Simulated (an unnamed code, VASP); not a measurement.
## C (amorphous carbon): VASP beside the unnamed code

Wanted: the spread between two codes on one cell, functional and k mesh. Of the first pair: The structure shown is the start of the unnamed-code relaxation below; VASP solves that cell, so the two are compared at the walk's first step.

Main program and level: unnamed code; plane waves, with VASP 6.6.1 beside it; PBE.

### 1. Starting point

The cell holds 174 atoms: 174 C. Its edges and angles: a = 11.515 Å, b = 11.515 Å, c = 11.515 Å, α = 90.0°, β = 90.0°, γ = 90.0°. As first built, before any earlier steps moved the atoms or strained the cell (in the runner's words): 174 atoms (174 C) placed at random at 2.27 g/cm^3, melted at 5500 K for 10 ps at fixed volume with the Tersoff potential (Tersoff, Phys. Rev. B 39, 5566 (1989)). Quenched from 5500 K to 100 K at 120 K/ps and fixed volume, held 5 ps.

### 2. The unnamed code: relaxation, PBE

The unnamed code runs on its default PAW (the set named soft_2) files.

The two programs are compared at the cell with which this relaxation starts, whose forces are those of its first step.

File input.yaml:

```yaml
crystal:
  lattice:
    - [11.5149, 0.0, 0.0]
    - [0.0, 11.5149, 0.0]
    - [0.0, 0.0, 11.5149]
  atoms:
    - { symbol: C, position: [0.03825, 0.2873, 0.35423] }
    - { symbol: C, position: [0.77228, 0.37355, 0.91708] }
    - { symbol: C, position: [0.18568, 0.97154, 0.70795] }
    - { symbol: C, position: [0.51714, 0.11799, 0.1588] }
    - { symbol: C, position: [0.23988, 0.2574, 0.46292] }
    - { symbol: C, position: [0.31313, 0.74076, 0.5331] }
    - { symbol: C, position: [0.70695, 0.29265, 0.38454] }
    - { symbol: C, position: [0.862, 0.30088, 0.73865] }
    - { symbol: C, position: [0.5802, 0.52504, 0.48449] }
    - { symbol: C, position: [0.24346, 0.38803, 0.01488] }
    - { symbol: C, position: [0.71734, 0.83466, 0.14802] }
    - { symbol: C, position: [0.13667, 0.93402, 0.96761] }
    - { symbol: C, position: [0.1287, 0.18466, 0.18738] }
    - { symbol: C, position: [0.05286, 0.64746, 0.21573] }
    - { symbol: C, position: [0.95299, 0.44817, 0.09704] }
    - { symbol: C, position: [0.4499, 0.51894, 0.72518] }
    - { symbol: C, position: [0.49197, 0.24038, 0.62866] }
    - { symbol: C, position: [0.9161, 0.85733, 0.783] }
    - { symbol: C, position: [0.00395, 0.11814, 0.95227] }
    - { symbol: C, position: [0.35916, 0.63058, 0.46299] }
    - { symbol: C, position: [0.79296, 0.5938, 0.39255] }
    - { symbol: C, position: [0.6379, 0.56424, 0.18086] }
    - { symbol: C, position: [0.65594, 0.00038, 0.53751] }
    - { symbol: C, position: [0.3983, 0.32682, 0.60376] }
    - { symbol: C, position: [0.46642, 0.64919, 0.73765] }
    - { symbol: C, position: [0.78882, 0.01768, 0.84031] }
    - { symbol: C, position: [0.41817, 0.46435, 0.61266] }
    - { symbol: C, position: [0.28267, 0.93599, 0.79459] }
    - { symbol: C, position: [0.12334, 0.07983, 0.25056] }
    - { symbol: C, position: [0.11779, 0.58375, 0.31106] }
[... 138 atom lines left out ...]
    - { symbol: C, position: [0.97209, 0.66405, 0.83774] }
    - { symbol: C, position: [0.83525, 0.57311, 0.26825] }
    - { symbol: C, position: [0.88137, 0.13975, 0.99742] }
    - { symbol: C, position: [0.17613, 0.0782, 0.36865] }
    - { symbol: C, position: [0.81414, 0.89521, 0.84867] }
    - { symbol: C, position: [0.19888, 0.73934, 0.60118] }
kpoints:
  mp_grid: { grid: [1, 1, 1] }
hamiltonian:
  xc: pbe
scf:
  occupations: { method: gaussian, width: 0.05 }
output:
  forces: true
relax:
  f_tol: 0.05
  max_steps: 150
  cell: {}
```

Command:

```sh
$ dft run input.yaml --threads 4 --pin off --max-ram 8192MiB --backend cpu --events-out ev --progress --plain --runs-dir out
```

Numbers of over 12 decimals in the logs are rounded to 6 here.

Output:

```text
Engine: dft, aarch64-unknown-linux-gnu
Pseudopotentials: kind: paw
Pseudopotential: C, paw, valence charge 4, recommended cutoff 420 eV (normal), C.paw
Functional definition: PBE
  parameter kappa = 0.804
  parameter beta = 0.066725
  exchange = pbe_x(kappa = kappa, mu = beta*pi^2/3)
  correlation = pbe_c(beta = beta)
Crystal: 174 atoms, lattice volume = 1526.794 Å³
Basis set: ecut = 420 eV, 29855 PW (Γ), exchange–correlation on 160×160×160 points (8 copies of the dense FFT grid, shifted against one another)
Bands: 522, of which v1, the nominal top of the filled ones, is band 348 counted from 1 (347 counted from 0)
Symmetry: 1 space group operations
Space group: P1 (ITA 1), of the structure as read, at distance tolerance 1.2e-4 Å
k-points: 1
Non-local potential: C, projectors of the file, l = 0: 2, l = 1: 2, l = 2: 1
PAW form: soft (Blöchl's): semilocal exchange-correlation on the pseudo side does not see the compensation charge
PAW one-centre angular grid: C, 110 points (default); XC on 64 Gauss nodes
Initial density: superposition of atomic densities (neutral atoms: chi_scale 0, normalization atom), corrected by the library's trained network
Initial wavefunctions: pseudopotential atomic-orbital guess
Functional: x = pbe(κ = 0.804, μ = 0.219515), c = pbe(β = 0.066725)
SCF iter   1: F=—  HF=-43476.751182 eV  |F-HF|=—  |Δ(HF+E_count)|=         —  Δρ=1.61e-2  dr2=8.48e0  ethr=1.77e-3  ⟨swp⟩=5.0  Hψ=2108  notcnv=0  defer=130
preconditioner: auto → LDOS  [metal: Δε(μ)=0.019 eV  Ē_g=13.517 eV  σ=0.050 eV  W_gap=0.21  n_scr=364 (ndim 8)  ℏωp=25.1 eV  f_vac=0.029  D(μ)=63.47/eV (n_scr^D=514)  β→1.0]
SCF iter   2: F=—  HF=-43475.970646 eV  |F-HF|=—  |Δ(HF+E_count)|=   7.81e-1  Δρ=7.30e-3  dr2=1.13e0  ethr=1.22e-3  ⟨swp⟩=3.0  Hψ=819  notcnv=0  defer=159
SCF iter   3: F=—  HF=-43475.849272 eV  |F-HF|=—  |Δ(HF+E_count)|=   1.21e-1  Δρ=3.00e-3  dr2=2.83e-1  ethr=1.62e-4  ⟨swp⟩=2.0  Hψ=635  notcnv=0  defer=159
SCF iter   4: F=—  HF=-43475.825819 eV  |F-HF|=—  |Δ(HF+E_count)|=   2.35e-2  Δρ=1.37e-3  dr2=6.11e-2  ethr=4.07e-5  ⟨swp⟩=2.0  Hψ=438  notcnv=0  defer=159
SCF iter   5: F=—  HF=-43475.820914 eV  |F-HF|=—  |Δ(HF+E_count)|=   4.91e-3  Δρ=6.50e-4  dr2=1.17e-2  ethr=8.78e-6  ⟨swp⟩=2.0  Hψ=416  notcnv=0  defer=159
SCF iter   6: F=—  HF=-43475.819865 eV  |F-HF|=—  |Δ(HF+E_count)|=   1.05e-3  Δρ=2.86e-4  dr2=2.22e-3  ethr=1.68e-6  ⟨swp⟩=2.0  Hψ=598  notcnv=0  defer=159
SCF iter   7: F=—  HF=-43475.819690 eV  |F-HF|=—  |Δ(HF+E_count)|=   1.75e-4  Δρ=1.27e-4  dr2=3.93e-4  ethr=3.19e-7  ⟨swp⟩=2.0  Hψ=603  notcnv=0  defer=159
SCF iter   8: F=—  HF=-43475.819709 eV  |F-HF|=—  |Δ(HF+E_count)|=   1.94e-5  Δρ=6.04e-5  dr2=9.64e-5  ethr=5.65e-8  ⟨swp⟩=3.0  Hψ=701  notcnv=0  defer=159
SCF iter   9: F=—  HF=-43475.820099 eV  |F-HF|=—  |Δ(HF+E_count)|=   3.89e-4  Δρ=3.35e-5  dr2=3.03e-5  ethr=1.38e-8  ⟨swp⟩=1.0  Hψ=522  notcnv=0  defer=159
SCF iter  10: F=—  HF=-43475.820097 eV  |F-HF|=—  |Δ(HF+E_count)|=   2.17e-6  Δρ=1.70e-5  dr2=8.32e-6  ethr=4.35e-9  ⟨swp⟩=2.0  Hψ=601  notcnv=0  defer=159
SCF iter  11: F=—  HF=-43475.820096 eV  |F-HF|=—  |Δ(HF+E_count)|=   5.09e-7  Δρ=8.41e-6  dr2=1.78e-6  ethr=1.19e-9  ⟨swp⟩=2.0  Hψ=602  notcnv=0  defer=159
SCF iter  12: F=—  HF=-43475.820096 eV  |F-HF|=—  |Δ(HF+E_count)|=   1.11e-7  Δρ=4.49e-6  dr2=4.81e-7  ethr=2.56e-10  ⟨swp⟩=2.0  Hψ=657  notcnv=0  defer=159
SCF iter  13: F=—  HF=-43475.820096 eV  |F-HF|=—  |Δ(HF+E_count)|=   2.51e-8  Δρ=2.66e-6  dr2=1.70e-7  ethr=6.91e-11  ⟨swp⟩=2.0  Hψ=409  notcnv=0  defer=159
SCF iter  14: F=-43475.820096 eV  HF=-43475.820096 eV  |F-HF|=5.21e-8  |Δ(HF+E_count)|=   1.16e-8  Δρ=1.56e-6  dr2=6.41e-8  ethr=1.44e-11  ⟨swp⟩=3.0  Hψ=1170  notcnv=0
SCF 1 converged in 14 iterations: F = -43475.820096 eV  dr2 = 6.41e-8
  greatest PAW one-centre occupation: 0.695 electrons in one spin orbital (limit 2), on the C atom at site 40 (counted from 0), in its partial waves of l = 0
relax step   1: F+E_penalty+E_count = -43475.82009601 eV  Δ(F+E_penalty+E_count) = +0.000e0 eV  max|allowed force component| = 5.008e0 eV/Å  Δτ_max = 0.0000 Å  P = -21.116 GPa  Ω = 1526.794 Å³  (14 SCF iters, dr2 threshold 1.00e-7 eV, accepted)
Crystal: 174 atoms, lattice volume = 1443.077 Å³
Basis set: ecut = 420 eV, 28187 PW (Γ), exchange–correlation on 160×160×160 points (8 copies of the dense FFT grid, shifted against one another)
Initial density: handed on by an earlier stage of this run
Initial wavefunctions: those handed on with the density
iter 1 solved again at ethr=1.20e-3 eV; its pass at ethr=3.10e-3 eV (dr2=8.33e0 eV) is discarded
SCF iter   1: F=—  HF=-43501.384943 eV  |F-HF|=—  |Δ(HF+E_count)|=         —  Δρ=2.63e-2  dr2=8.40e0  ethr=1.20e-3  ⟨swp⟩=11.0  Hψ=2678  notcnv=0
[...]
- { symbol: C, position: [0.773441, 0.659354, 0.663504] }
    - { symbol: C, position: [0.884708, 0.144480, 0.396442] }
    - { symbol: C, position: [0.512920, 0.597152, -0.0057877] }
    - { symbol: C, position: [0.789837, 0.453859, 0.484366] }
    - { symbol: C, position: [0.968576, 0.427351, 0.894140] }
    - { symbol: C, position: [0.334680, 0.780618, 0.145333] }
    - { symbol: C, position: [0.762627, 0.213326, 0.736514] }
    - { symbol: C, position: [0.815907, 0.345267, 0.406144] }
    - { symbol: C, position: [0.753010, 0.509410, 0.207850] }
    - { symbol: C, position: [0.368490, 0.748236, 0.273040] }
    - { symbol: C, position: [0.736508, 0.948453, 0.146970] }
    - { symbol: C, position: [0.087812, 0.809198, 0.931197] }
    - { symbol: C, position: [0.618518, 0.872783, 0.352815] }
    - { symbol: C, position: [0.105638, 0.722438, 0.133681] }
    - { symbol: C, position: [0.406132, 0.510374, 0.922767] }
    - { symbol: C, position: [0.621874, 0.172800, 0.184071] }
    - { symbol: C, position: [0.174967, 0.129287, 0.055968] }
    - { symbol: C, position: [1.003865, 0.971402, 0.494581] }
    - { symbol: C, position: [0.868306, 0.464350, 0.593584] }
    - { symbol: C, position: [0.713476, 0.847370, 0.951960] }
    - { symbol: C, position: [0.650928, 0.280278, 0.755585] }
    - { symbol: C, position: [0.203877, 0.812656, 0.137439] }
    - { symbol: C, position: [0.700415, 0.177828, 0.294822] }
    - { symbol: C, position: [0.345502, 0.020294, 0.964273] }
[...]
- { symbol: C, position: [0.419424, 0.775770, 0.061903] }
    - { symbol: C, position: [0.798580, 0.780655, 0.615402] }
    - { symbol: C, position: [0.945246, 0.686918, 0.834834] }
    - { symbol: C, position: [0.835444, 0.577793, 0.278394] }
    - { symbol: C, position: [0.878254, 0.120263, 0.993893] }
    - { symbol: C, position: [0.169862, 0.075382, 0.373154] }
    - { symbol: C, position: [0.802548, 0.884185, 0.854519] }
    - { symbol: C, position: [0.203719, 0.736872, 0.600144] }
```

It took 14 min on 4 threads of Arm Neoverse V2, shared host; peak memory 2.3 GiB.

### 3. VASP: single point, PBE, start cell, pair 1

The same cell, functional, mesh and smearing now go to VASP, with its own data sets.

Lines of VASP's logs that name or quote its potential files are left out.

File INCAR:

```
SYSTEM = C
PREC = Accurate
ENCUT = 520
EDIFF = 1E-06
NELM = 120
ISMEAR = 0
SIGMA = 0.05
LREAL = Auto
ALGO = Normal
GGA = PE
NBANDS = 469
LORBIT = 11
LWAVE = .FALSE.
LCHARG = .FALSE.
ISIF = 2
LASPH = .TRUE.
GGA_COMPAT = .FALSE.
EFERMI = MIDGAP
```

File POSCAR:

```
C
1.0
   11.5149000000      0.0000000000      0.0000000000
    0.0000000000     11.5149000000      0.0000000000
    0.0000000000      0.0000000000     11.5149000000
C
174
Direct
    0.0382460985      0.2872973278      0.3542280002
    0.7722776576      0.3735507907      0.9170813468
    0.1856811609      0.9715412205      0.7079523053
    0.5171386638      0.1179862613      0.1588029423
    0.2398805027      0.2573969379      0.4629219533
    0.3131334184      0.7407619693      0.5331005914
    0.7069535992      0.2926469183      0.3845365570
    0.8619961962      0.3008797297      0.7386516600
    0.5801960938      0.5250414680      0.4844940034
    0.2434584755      0.3880276859      0.0148763776
    0.7173401419      0.8346577044      0.1480169172
    0.1366664061      0.9340159272      0.9676071872
    0.1287028111      0.1846564017      0.1873833034
    0.0528619441      0.6474567734      0.2157291857
    0.9529913417      0.4481671573      0.0970394880
    0.4499040374      0.5189363347      0.7251821553
    0.4919712720      0.2403841979      0.6286637313
    0.9161000096      0.8573326733      0.7830028919
    0.0039514021      0.1181425805      0.9522705364
    0.3591607396      0.6305829838      0.4629914285
    0.7929638989      0.5937958645      0.3925522584
    0.6379039332      0.5642428506      0.1808613188
    0.6559414324      0.0003821136      0.5375122667
    0.3983013313      0.3268200332      0.6037568715
    0.4664217666      0.6491936534      0.7376529540
    0.7888214400      0.0176814388      0.8403112489
    0.4181712390      0.4643461949      0.6126583817
    0.2826685425      0.9359872860      0.7945878818
    0.1233358518      0.0798270067      0.2505623149
    0.1177865201      0.5837480134      0.3110578468
[... 138 atom lines left out ...]
    0.9720883377      0.6640526622      0.8377406664
    0.8352482436      0.5731096232      0.2682524381
    0.8813710931      0.1397493682      0.9974207331
    0.1761283207      0.0782030239      0.3686527890
    0.8141364667      0.8952140270      0.8486743263
    0.1988814493      0.7393377276      0.6011776047
```

File KPOINTS:

```
Automatic mesh
0
Gamma
1 1 1
0 0 0
```

The projector-augmented-wave data sets are C (PBE family, release 64).

Command:

```sh
$ export OMP_NUM_THREADS=3
$ mpirun -np 1 vasp_gam
```

Output:

```text
[banner, memory and clock lines left out]
running    1 mpi-ranks, on    1 nodes
[...]
Offloading initialized ...    1 GPUs detected
[...]
LDA part: xc-table for (Slater+PW92), standard interpolation
 POSCAR, INCAR and KPOINTS ok, starting setup
[...]
entering main loop
       N       E                     dE             d eps       ncg     rms          rms(c)
DAV:   1     0.462923460817E+04    0.46292E+04   -0.40229E+05   946   0.148E+03
DAV:   2    -0.101829622187E+04   -0.56475E+04   -0.53421E+04  1199   0.331E+02
DAV:   3    -0.146239966321E+04   -0.44410E+03   -0.42537E+03  1124   0.906E+01
DAV:   4    -0.147625971500E+04   -0.13860E+02   -0.13724E+02  1124   0.168E+01
[...]
DAV:  22    -0.141782373067E+04   -0.30867E-05   -0.67552E-06   924   0.391E-03    0.535E-03
DAV:  23    -0.141782373179E+04   -0.11231E-05   -0.21964E-06   700   0.231E-03    0.267E-03
DAV:  24    -0.141782373209E+04   -0.30385E-06   -0.92333E-07   572   0.153E-03
   1 F= -.14178237E+04 E0= -.14177761E+04  d E =-.951948E-01
```

From OUTCAR (step 3):

```text
  FREE ENERGIE OF THE ION-ELECTRON SYSTEM (eV)
  ---------------------------------------------------
  free  energy   TOTEN  =     -1417.8237320945 eV

  energy  without entropy=    -1417.7285372470  energy(sigma->0) =    -1417.77613467
```

The gap is under twice the smearing width, so the edge states are partly filled and the run can't tell a small gap from a semimetal.

### 4. Differences

Known differences besides the potentials themselves: the cutoff is 420 eV in the unnamed code and 520 eV in VASP (PREC = Accurate, projectors in real space). Total energies have different zeros and are not compared.

Forces on 10 of the 174 atoms, those with the largest forces and the largest differences (eV/Å; atoms numbered as in POSCAR):

| atom | unnamed code x, y, z | VASP x, y, z |
| --- | --- | --- |
| C15 | 2.474, -2.627, 2.217 | 2.473, -2.635, 2.249 |
| C16 | -1.538, -1.217, -4.824 | -1.541, -1.207, -4.826 |
| C29 | 1.968, -1.046, 3.743 | 1.970, -1.057, 3.750 |
| C41 | 0.331, 1.476, -2.626 | 0.326, 1.444, -2.596 |
| C54 | -2.770, -1.410, -3.253 | -2.751, -1.404, -3.224 |
| C116 | -2.100, 2.565, 2.715 | -2.089, 2.580, 2.699 |
| C138 | -2.509, 3.739, -3.052 | -2.507, 3.754, -3.059 |
| C144 | -0.566, 0.355, 0.933 | -0.579, 0.318, 0.939 |
| C164 | -3.687, 0.588, -0.714 | -3.680, 0.626, -0.700 |
| C167 | -0.417, -5.008, 0.399 | -0.417, -4.992, 0.401 |

The forces differ by 12 meV/Å r.m.s., which is 0.9 % of the r.m.s. force of 1.422 eV/Å (both taken over all components).

### 5. The unnamed code: relaxation, PBE

This run makes the geometry at which the two programs are then compared. The cell compared in this pair holds 1391.41 Å³, against 1526.79 Å³ for the pair before.

The structure compared here is the end of the unnamed-code relaxation.

This is the run of step 2 again, met here at its other cell.

### 6. VASP: single point, PBE, relaxed cell, pair 2

The same cell, functional, mesh and smearing now go to VASP, with its own data sets.

Edit INCAR of step 3 so:

```diff
@@ -2,3 +2,3 @@
 PREC = Accurate
-ENCUT = 520
+ENCUT = 600
 EDIFF = 1E-06
```

File POSCAR:

```
C
1.0
   11.1588170000      0.0372600000     -0.0486440000
    0.0372600000     11.1764440000      0.0804120000
   -0.0486440000      0.0804120000     11.1575250000
C
174
Direct
    0.0435500000      0.3064100000      0.3593000000
    0.7752200000      0.3530100000      0.9428500000
    0.2008200000      0.9684000000      0.6943200000
    0.5176200000      0.0963000000      0.1314100000
    0.2470400000      0.2668500000      0.4688700000
    0.3007400000      0.7338500000      0.5200500000
    0.7055500000      0.2823700000      0.3743800000
    0.8630000000      0.2954600000      0.7494100000
    0.5754200000      0.5240500000      0.4677500000
    0.2450400000      0.4137200000      0.0222800000
    0.7116500000      0.8234800000      0.1654700000
    0.1367600000      0.9297200000      0.9579100000
    0.1002900000      0.1399100000      0.1564600000
    0.0416400000      0.6642700000      0.2283300000
    0.9472600000      0.4598200000      0.1003500000
    0.4640800000      0.5395700000      0.7161100000
    0.4956500000      0.2456100000      0.6177700000
    0.8961800000      0.8131900000      0.7933400000
    0.9834700000      0.0989800000      0.9364900000
    0.3677400000      0.6317200000      0.4622500000
    0.7863700000      0.5887300000      0.4036500000
    0.6421100000      0.5644200000      0.1942900000
    0.6543900000      0.0017800000      0.5333500000
    0.4093300000      0.3493900000      0.6393500000
    0.4859900000      0.6649300000      0.7516500000
    0.7989100000      0.0076600000      0.8341500000
    0.4300100000      0.4840500000      0.6164700000
    0.2823700000      0.9287300000      0.7823900000
    0.1205900000      0.0603100000      0.2611000000
    0.1125500000      0.6083400000      0.3225000000
[... 138 atom lines left out ...]
    0.9452500000      0.6869200000      0.8348300000
    0.8354400000      0.5777900000      0.2783900000
    0.8782500000      0.1202600000      0.9938900000
    0.1698600000      0.0753800000      0.3731500000
    0.8025500000      0.8841800000      0.8545200000
    0.2037200000      0.7368700000      0.6001400000
```

KPOINTS is that of step 3.

Output:

```text
[... set-up lines as in an earlier step ...]
 entering main loop
       N       E                     dE             d eps       ncg     rms          rms(c)
DAV:   1     0.514885988801E+04    0.51489E+04   -0.44681E+05   946   0.168E+03
DAV:   2    -0.104008635373E+04   -0.61889E+04   -0.58314E+04  1183   0.359E+02
DAV:   3    -0.152635341576E+04   -0.48627E+03   -0.47068E+03  1148   0.969E+01
DAV:   4    -0.154047407775E+04   -0.14121E+02   -0.13982E+02  1108   0.174E+01
[...]
DAV:  18    -0.145926374035E+04   -0.10104E-04   -0.19733E-05  1004   0.661E-03    0.705E-03
DAV:  19    -0.145926374344E+04   -0.30871E-05   -0.71230E-06  1012   0.398E-03    0.289E-03
DAV:  20    -0.145926374390E+04   -0.45662E-06   -0.11561E-06   644   0.173E-03
   1 F= -.14592637E+04 E0= -.14592616E+04  d E =-.425138E-02
```

From OUTCAR (step 6):

```text
  FREE ENERGIE OF THE ION-ELECTRON SYSTEM (eV)
  ---------------------------------------------------
  free  energy   TOTEN  =     -1459.2637438981 eV

  energy  without entropy=    -1459.2594925211  energy(sigma->0) =    -1459.26161821
```

The run ends at a pressure of 0.00 GPa, with forces up to 0.073 eV/Å.

### 7. Comparison

What differs besides the data sets and the points named for the pairs above, as far as they apply: the cutoff is 420 eV in the unnamed code and 600 eV in VASP (PREC = Accurate, projectors in real space). Total energies have different zeros and are not compared.

Compared:

| quantity | unnamed code | VASP | difference |
| --- | --- | --- | --- |
| pressure (GPa) | 0.01 | 0.00 | +0.01 |
| gap on the k mesh (eV) | 0.161 | 0.161 | 0.000 |

The largest component of a force difference here is 66 meV/Å. A gap on the mesh is an upper bound, since the band edges may lie between its points.

### 8. Summary of results

```
r.m.s. force difference (single point, PBE, start cell, pair 1)   : 0.87 % of the r.m.s. force
r.m.s. force difference (single point, PBE, relaxed cell, pair 2) : 15 meV/Å
```

**Reading.** The r.m.s. force difference is 15 meV/Å (single point, PBE, relaxed cell, pair 2), beyond the 12 meV/Å picked in this series as the mark of a large difference. What causes the difference of the single point, PBE, relaxed cell, pair 2 pair stays open here. How closely two codes agree says nothing of how well the functional describes the real material.

[Lines on the potential files, build, host, timing and source positions are cut from VASP's logs without a mark.]

[Logs are printed without paths, hosts, clocks, repeated set-up lines and the standing remarks that a program may print on its own settings, such as how far it seeks lower states.]

[Hosts, paths, dates, database ids (printed as entryN), source tags and the programs' standing remarks are cut or masked in the printed files.]

[VASP runs that did not converge can be left out without a line of their own.]
